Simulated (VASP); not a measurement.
# Ga16As15HC (a cell with a defect) in VASP: further runs, part 3 of 3

VASP 6.6.1. Earlier steps stand in the parts before.

**6. Single point, HSE06**

File POSCAR:

```
Ga16As15HC
1.0
   -5.7448161600      5.7448161600     -5.7448161600
    5.7448161600      5.7448161600      5.7448161600
    5.7448161600     -5.7448161600     -5.7448161600
Ga As C H
16 15 1 1
Direct
    0.0044111610     -0.0008100560     -0.0008805730
   -0.0036031000      0.2464482630      0.7518716410
    0.0589071460      0.4996766130      0.4996046140
   -0.0035946200      0.7519445700      0.2463796520
    0.2496278980      0.0051716180      0.7528412150
    0.2535269450      0.2480881100      0.4996088440
    0.2535140650      0.4996735580      0.2480087660
    0.2496333150      0.7529145530      0.0050980340
    0.5048998280      0.0001666880      0.4996068310
    0.5236240160      0.2871039810      0.2870373820
    0.5049021790      0.4996793250      0.0001030090
    0.5051199280      0.7512655090      0.7511978110
    0.7441426670     -0.0058199620      0.2473468340
    0.7441334600      0.2474093290     -0.0058898220
    0.7361944570      0.4996808200      0.7121748400
    0.7361892000      0.7122452220      0.4996074470
   -0.0088499690     -0.0118520740      0.7420768380
    0.0001119980      0.2428837720      0.4996093390
    0.0000982340      0.4996757020      0.2428126280
   -0.0088469240      0.7421458010     -0.0119255940
    0.2520494490     -0.0017453620      0.4996082730
    0.2511731790      0.2510047330      0.2509329500
    0.2520482410      0.4996802900     -0.0018188930
    0.2569094670      0.7564739940      0.7564004680
    0.5026923160      0.0112085760      0.2536096270
    0.5026828630      0.2536745160      0.0111331590
    0.4998506210      0.4996784740      0.7482884190
    0.4998397960      0.7483480390      0.4996015660
    0.7534739590      0.0010996060      0.0010320450
    0.7486843450      0.2572115290      0.7456081830
    0.7486904270      0.7456756560      0.2571393260
    0.7104382640      0.4996788600      0.4996118020
    0.8537012460      0.4996833270      0.4996140950
```

File INCAR.step1:

```
SYSTEM = Ga16As15HC
PREC = Accurate ; ENCUT = 520
EDIFF = 1E-5 ; ISMEAR = -1
SIGMA = 0.01 ; LREAL = Auto
LASPH = .TRUE. ; NELM = 100
ALGO = Normal ; ISIF = 2
LWAVE = .TRUE. ; GGA = PE
NBANDS = 166 ; LUSENCCL = .FALSE.
```

File INCAR.step2:

```
SYSTEM = Ga16As15HC
PREC = Accurate ; ENCUT = 520
EDIFF = 1E-6 ; ISMEAR = -1
SIGMA = 0.01 ; LREAL = Auto
LASPH = .TRUE. ; NELM = 100
ALGO = Normal ; ISIF = 2
LWAVE = .FALSE. ; LCHARG = .TRUE.
GGA = PE ; LHFCALC = .TRUE.
HFSCREEN = 0.2079 ; PRECFOCK = Fast
LELF = .TRUE. ; LVHAR = .TRUE.
ISTART = 1 ; NBANDS = 166
LUSENCCL = .FALSE.
```

File KPOINTS:

```
regular mesh
0
G
  1 1 1
  0 0 0
```

Potentials or basis: VASP PAW PBE potentials, release 64 (Ga_d, As, C, H).

Run with:

```
$ cat potpaw_PBE.64/Ga_d/POTCAR potpaw_PBE.64/As/POTCAR potpaw_PBE.64/C/POTCAR potpaw_PBE.64/H/POTCAR > POTCAR
$ cp INCAR.step1 INCAR
$ mpirun -np 1 vasp_gam > vasp.out
$ cp INCAR.step2 INCAR
$ mpirun -np 1 vasp_gam > vasp.out
```

OUTCAR:

```text
SYSTEM = Ga16As15HC
   PREC = Accurate
   ENCUT = 520
   EDIFF = 1E-6
   ISMEAR = -1
   LREAL = Auto
   LASPH = .TRUE.
   NELM = 100
   ISIF = 2
   GGA = PE
   LHFCALC = .TRUE.
   HFSCREEN = 0.2079
   PRECFOCK = Fast
   ISTART = 1

 ion  position               nearest neighbor table
   1  0.004  0.999  0.999-  17 2.48  20 2.48  22 2.49  29 2.51
   2  0.996  0.246  0.752-  30 2.48  23 2.51  18 2.51  17 2.52
   3  0.059  0.500  0.500-  19 2.42  18 2.42  24 2.42
   4  0.996  0.752  0.246-  31 2.48  21 2.51  19 2.51  20 2.52
   5  0.250  0.005  0.753-  17 2.48  21 2.51  24 2.51  26 2.52
   6  0.254  0.248  0.500-  22 2.48  27 2.48  21 2.48  18 2.50
   7  0.254  0.500  0.248-  22 2.48  28 2.48  23 2.48  19 2.50
   8  0.250  0.753  0.005-  20 2.48  23 2.51  24 2.51  25 2.52
   9  0.505  0.000  0.500-  25 2.48  30 2.48  28 2.49  21 2.51
[... 21 lines left out ...]
  31  0.749  0.746  0.257-  11 2.48   4 2.48  13 2.52  16 2.58
  32  0.710  0.500  0.500-  33 1.43  15 2.04  16 2.04  10 2.04
  33  0.854  0.500  0.500-  32 1.43

  LATTYP: Found a body centered cubic cell.
 ALAT       =    11.4896323200

  Lattice vectors:

 A1 = (  -5.7448161600,   5.7448161600,  -5.7448161600)
 A2 = (   5.7448161600,   5.7448161600,   5.7448161600)
 A3 = (   5.7448161600,  -5.7448161600,  -5.7448161600)

Analysis of symmetry for initial positions (statically):
=====================================================================
 Subroutine PRICEL returns:
 Original cell was already a primitive cell.

 Routine SETGRP: Setting up the symmetry group for a
 body centered cubic supercell.

 Subroutine GETGRP returns: Found  1 space group operations
 (whereof  1 operations were pure point group operations)
 out of a pool of 48 trial point group operations.

The static configuration has the point symmetry C_1 .

Analysis of symmetry for dynamics (positions and initial velocities):
=====================================================================
 Subroutine PRICEL returns:
 Original cell was already a primitive cell.

 Routine SETGRP: Setting up the symmetry group for a
 body centered cubic supercell.

 Subroutine GETGRP returns: Found  1 space group operations
 (whereof  1 operations were pure point group operations)
 out of a pool of 48 trial point group operations.

The dynamic configuration has the point symmetry C_1 .

 Subroutine INISYM returns: Found  1 space group operations
 (whereof  1 operations are pure point group operations),
 and found     1 'primitive' translations

----------------------------------------------------------------------------------------

                                     Primitive cell

  volume of cell :     758.3827

  direct lattice vectors                    reciprocal lattice vectors
    -5.744816160  5.744816160 -5.744816160     0.000000000  0.087034987 -0.087034987
     5.744816160  5.744816160  5.744816160     0.087034987  0.087034987  0.000000000
     5.744816160 -5.744816160 -5.744816160     0.087034987  0.000000000 -0.087034987

  length of vectors
     9.950313469  9.950313469  9.950313469     0.123086059  0.123086059  0.123086059
[... 102 lines left out ...]
   number of dos      NEDOS =    301   number of ions     NIONS =     33
   total plane-waves  NPLWV = 512000
   dimension x,y,z NGX =    80 NGY =   80 NGZ =   80
   dimension x,y,z NGXF=   160 NGYF=  160 NGZF=  160
   ions per type =              16  15   1   1
   NGX,Y,Z   is equivalent  to a cutoff of  13.37, 13.37, 13.37 a.u.
   NGXF,Y,Z  is equivalent  to a cutoff of  26.73, 26.73, 26.73 a.u.
 SYSTEM =  Ga16As15HC
   PREC   = accura    normal or accurate (medium, high low for compatibility)
   ISTART =      1    job   : 0-new  1-cont  2-samecut
   ICHARG =      0    charge: 1-file 2-atom 10-const
   ISPIN  =      1    spin polarized calculation?
   LNONCOLLINEAR =      F non collinear calculations
   LSORBIT =      F    spin-orbit coupling
   LASPH  =      T    aspherical Exc in radial PAW
   ENCUT  =  520.0 eV  38.22 Ry    6.18 a.u.  18.50 18.50 18.50*2*pi/ulx,y,z
   NELM   =    100;   NELMIN=  2; NELMDL=  0     # of ELM steps
   EDIFF  = 0.1E-05   stopping-criterion for ELM
   LREAL  =      T    real-space projection
   EDIFFG = 0.1E-04   stopping-criterion for IOM
   NSW    =      0    number of steps for IOM
   IBRION =     -1    ionic relax: 0-MD 1-quasi-New 2-CG
   NFREE  =      0    steps in history (QN), initial steepest desc. (CG)
   ISIF   =      2    stress and relaxation
   ISYM   =      3    0-nonsym 1-usesym 2-fastsym
   POTIM  = 0.5000    time-step for ionic-motion
   TEBEG  =    0.0;   TEEND  =   0.0 temperature during run
   PSTRESS=    0.0 pullay stress
   NELECT =     288.0000    total number of electrons
   NUPDOWN=      -1.0000    fix difference up-down
   EMIN   =  10.00;   EMAX   =-10.00  energy-range for DOS
   EFERMI =   0.00;   METHOD = LEGACY
   ISMEAR =    -1;   SIGMA  =   0.01  broadening in eV -4-tet -1-fermi 0-gaus
   EFERMI_NEDOS =   21; number of points for ismear=-14 and -15
   IALGO  =     38    algorithm
   IMIX   =      1    mixing-type and parameters
     AMIX     =   0.40;   BMIX     =  1.00
     AMIX_MAG =   1.60;   BMIX_MAG =  1.00
  volume/ion in A,a.u.               =      22.98       155.09
  Fermi-wavevector in a.u.,A,eV,Ry     =   1.185522  2.240311 19.122469  1.405462
  Thomas-Fermi vector in A             =   2.321714
   LORBIT       =      0    0 simple, 1 ext, 2 COOP (PROOUT), +10 PAW based schemes
   GGA     = PE    functional components
   LHFCALC =     T    Hartree Fock is set to
   PRECFOCK=fast      Normal, Fast or Accurate (Low or Medium for compatibility)
   ENCUT4O =  -1.0   cutoff for four orbital integrals eV
   NKREDX  =     1    reduce k-point grid by
   NKREDY  =     1    reduce k-point grid by
   NKREDZ  =     1    reduce k-point grid by
   AEXX    =    0.2500 exact exchange contribution
   HFSCREEN=    0.2079 screening length (either q_TF or 0.3 A-1)
   HFSCREENC=   0.2079 screening length for correlation (either q_TF or 0.3 A-1)
   ENCUTFOCK=  -1.0 apply spherical cutoff to Coloumb kernel
   IVDW    =     0    specifies the selected vdW correction
   LEPSILON=     F    determine dielectric tensor
   LRPA    =     F    only Hartree local field effects (RPA)
 non-spin polarized calculation
  energy-cutoff  :      520.00
  volume of cell :      758.38
 maximum number of plane-waves:     10237
 NGX is ok and might be reduce to    80
  NGX = 40; NGY = 40; NGZ = 40

 number of electron     288.0000050 magnetization

 Free energy of the ion-electron system (eV)
  ---------------------------------------------------
  ext. energy  EPLUGINS =         0.00000000
  ---------------------------------------------------
  free energy    TOTEN  =      -159.83396505 eV

  energy without entropy =     -159.83396505  energy(sigma->0) =     -159.83396505

 E-fermi :   3.1492     XC(G=0):  -7.7428

 val. band max:        2.8960518929   @ k =   0.0000   0.0000   0.0000
 cond. band min:       3.9630612884   @ k =   0.0000   0.0000   0.0000
 fundamental gap:      1.0670093956
 Fermi energy:         3.1492165997

 k-point     1 :       0.0000    0.0000    0.0000
  band No.  band energies     occupation
      1     -15.0313      2.00000
      2     -14.9340      2.00000
      3     -14.9340      2.00000
      4     -14.8461      2.00000
      5     -14.8461      2.00000
      6     -14.4552      2.00000
[... 148 lines left out ...]
    155       6.3286      0.00000
    156       6.3369      0.00000
 [bands above 156 left out]

------------------------ aborting loop because EDIFF is reached ----------------------------------------

  FORCE on cell =-STRESS in cart. coord.  units (eV):
  Direction    XX          YY          ZZ          XY          YZ          ZX
  --------------------------------------------------------------------------------------
  -------------------------------------------------------------------------------------
  Total      -16.7964203    -16.7978435    -16.7988599     -1.1906500     -1.1216441      1.1893299
  in kB      -35.4845186    -35.4875253    -35.4896726     -2.5153955     -2.3696120      2.5126067
  external PRESSURE =     -35.4872388 kB  Pullay stress =       0.0000000 kB

 VOLUME and BASIS-vectors are now :
 -----------------------------------------------------------------------------
  energy-cutoff  :      520.00
  volume of cell :      758.38
      direct lattice vectors                 reciprocal lattice vectors
    -5.744816160  5.744816160 -5.744816160     0.000000000  0.087034987 -0.087034987
     5.744816160  5.744816160  5.744816160     0.087034987  0.087034987  0.000000000
     5.744816160 -5.744816160 -5.744816160     0.087034987  0.000000000 -0.087034987

 POSITION                                       TOTAL-FORCE (eV/Angst)
 -----------------------------------------------------------------------------------
     11.45458      0.02575     -0.02494        -0.012601     -0.015528      0.015363
      0.01105      2.82055     -8.62768        -0.013347      0.022627      0.025353
      5.40228      0.33882     -0.33800         0.164544     -0.162853      0.162275
      0.01102      8.62854     -2.81979        -0.013494     -0.025811     -0.022316
      2.92058     -2.86116     -5.72929        -0.022096     -0.025617     -0.013922
      2.83892      0.01153     -2.90141         0.023169     -0.079436      0.022463
[... 25 lines left out ...]
      1.65940      4.08172     -4.08095        -1.947028      1.947176     -1.946117
      0.83642      4.90475     -4.90396         2.152456     -2.151817      2.151504
 -----------------------------------------------------------------------------------
    total drift:                               -0.052160      0.027053     -0.019774

  FREE ENERGIE OF THE ION-ELECTRON SYSTEM (eV)
  ---------------------------------------------------
  free  energy   TOTEN  =      -159.8339650492 eV

  energy  without entropy=     -159.8339650492  energy(sigma->0) =     -159.83396505
```

Wall time 9.8 min (1 × NVIDIA H100 80GB with 1 thread of AMD EPYC 7R13 (Zen 3), shared host); peak memory 1.8 GiB.

Results:

| Item | Value |
| --- | --- |
| Free energy | -159.8340 eV |
| Pressure | -3.5 GPa |
| Largest force | 3.727 eV/Å |
| Band gap on the k mesh | 1.07 eV |

Forces in eV/Å, atoms in the order of the input:
```
Ga  -0.013 -0.016  0.015
Ga  -0.013  0.023  0.025
Ga   0.165 -0.163  0.162
Ga  -0.013 -0.026 -0.022
Ga  -0.022 -0.026 -0.014
Ga   0.023 -0.079  0.022
Ga   0.023 -0.023  0.079
Ga  -0.022  0.013  0.025
Ga   0.016  0.013  0.016
Ga  -0.209 -0.029  0.029
Ga   0.016 -0.016 -0.013
Ga   0.080 -0.022  0.022
Ga   0.026  0.022 -0.014
Ga   0.026  0.014 -0.023
Ga   0.032 -0.031 -0.212
Ga   0.032  0.212  0.030
As  -0.009 -0.007  0.005
As  -0.117 -0.023 -0.116
As  -0.117  0.115  0.021
As  -0.008 -0.003  0.007
As  -0.016  0.025 -0.019
As   0.035  0.054 -0.054
As  -0.015  0.018 -0.024
As   0.022  0.117 -0.116
As   0.008  0.008  0.002
As   0.007 -0.002 -0.008
As  -0.060  0.055  0.041
As  -0.060 -0.040 -0.054
As  -0.028  0.019 -0.017
As   0.002  0.007  0.008
As   0.004 -0.007 -0.009
C   -1.947  1.947 -1.946
H    2.152 -2.152  2.152
```

Levels at points of the mesh, in eV from the valence-band top:
```
           k point  band 141  band 142  band 143  band 144  band 145  band 146  band 147  band 148
(0.00, 0.00, 0.00)     -0.89     -0.01      0.00      0.00      1.07      1.74      2.19      2.28
```

Caveat: the k points lie up to 0.77 Å⁻¹ apart; the PAW data sets were made with another functional, which shifts forces and pressure a little.

**7. The runs side by side**

```csv
cell,gap on the mesh (eV),pressure (GPa),largest force (eV/Å)
"as given, atomic positions A",1.10,-2.2,16.48
"as given, atomic positions B",1.10,-2.6,8.65
"as given, atomic positions C",1.09,-3.0,3.34
"as given, atomic positions D",1.08,-3.5,3.03
"as given, atomic positions E",1.07,-3.5,3.73
```

Alike in all rows: task single point; level HSE06; potentials or basis VASP PAW PBE potentials, release 64 (Ga_d, As, C, H); no spin polarisation; k mesh 1 × 1 × 1; cutoff (eV) 520; smearing fermi-dirac 0.01 eV.

Caveats: all runs use coarse meshes; the PAW data sets were made with another functional, which shifts forces and pressure a little.

Total energies depend on the potentials used, so only differences within one code and one set of settings carry meaning.
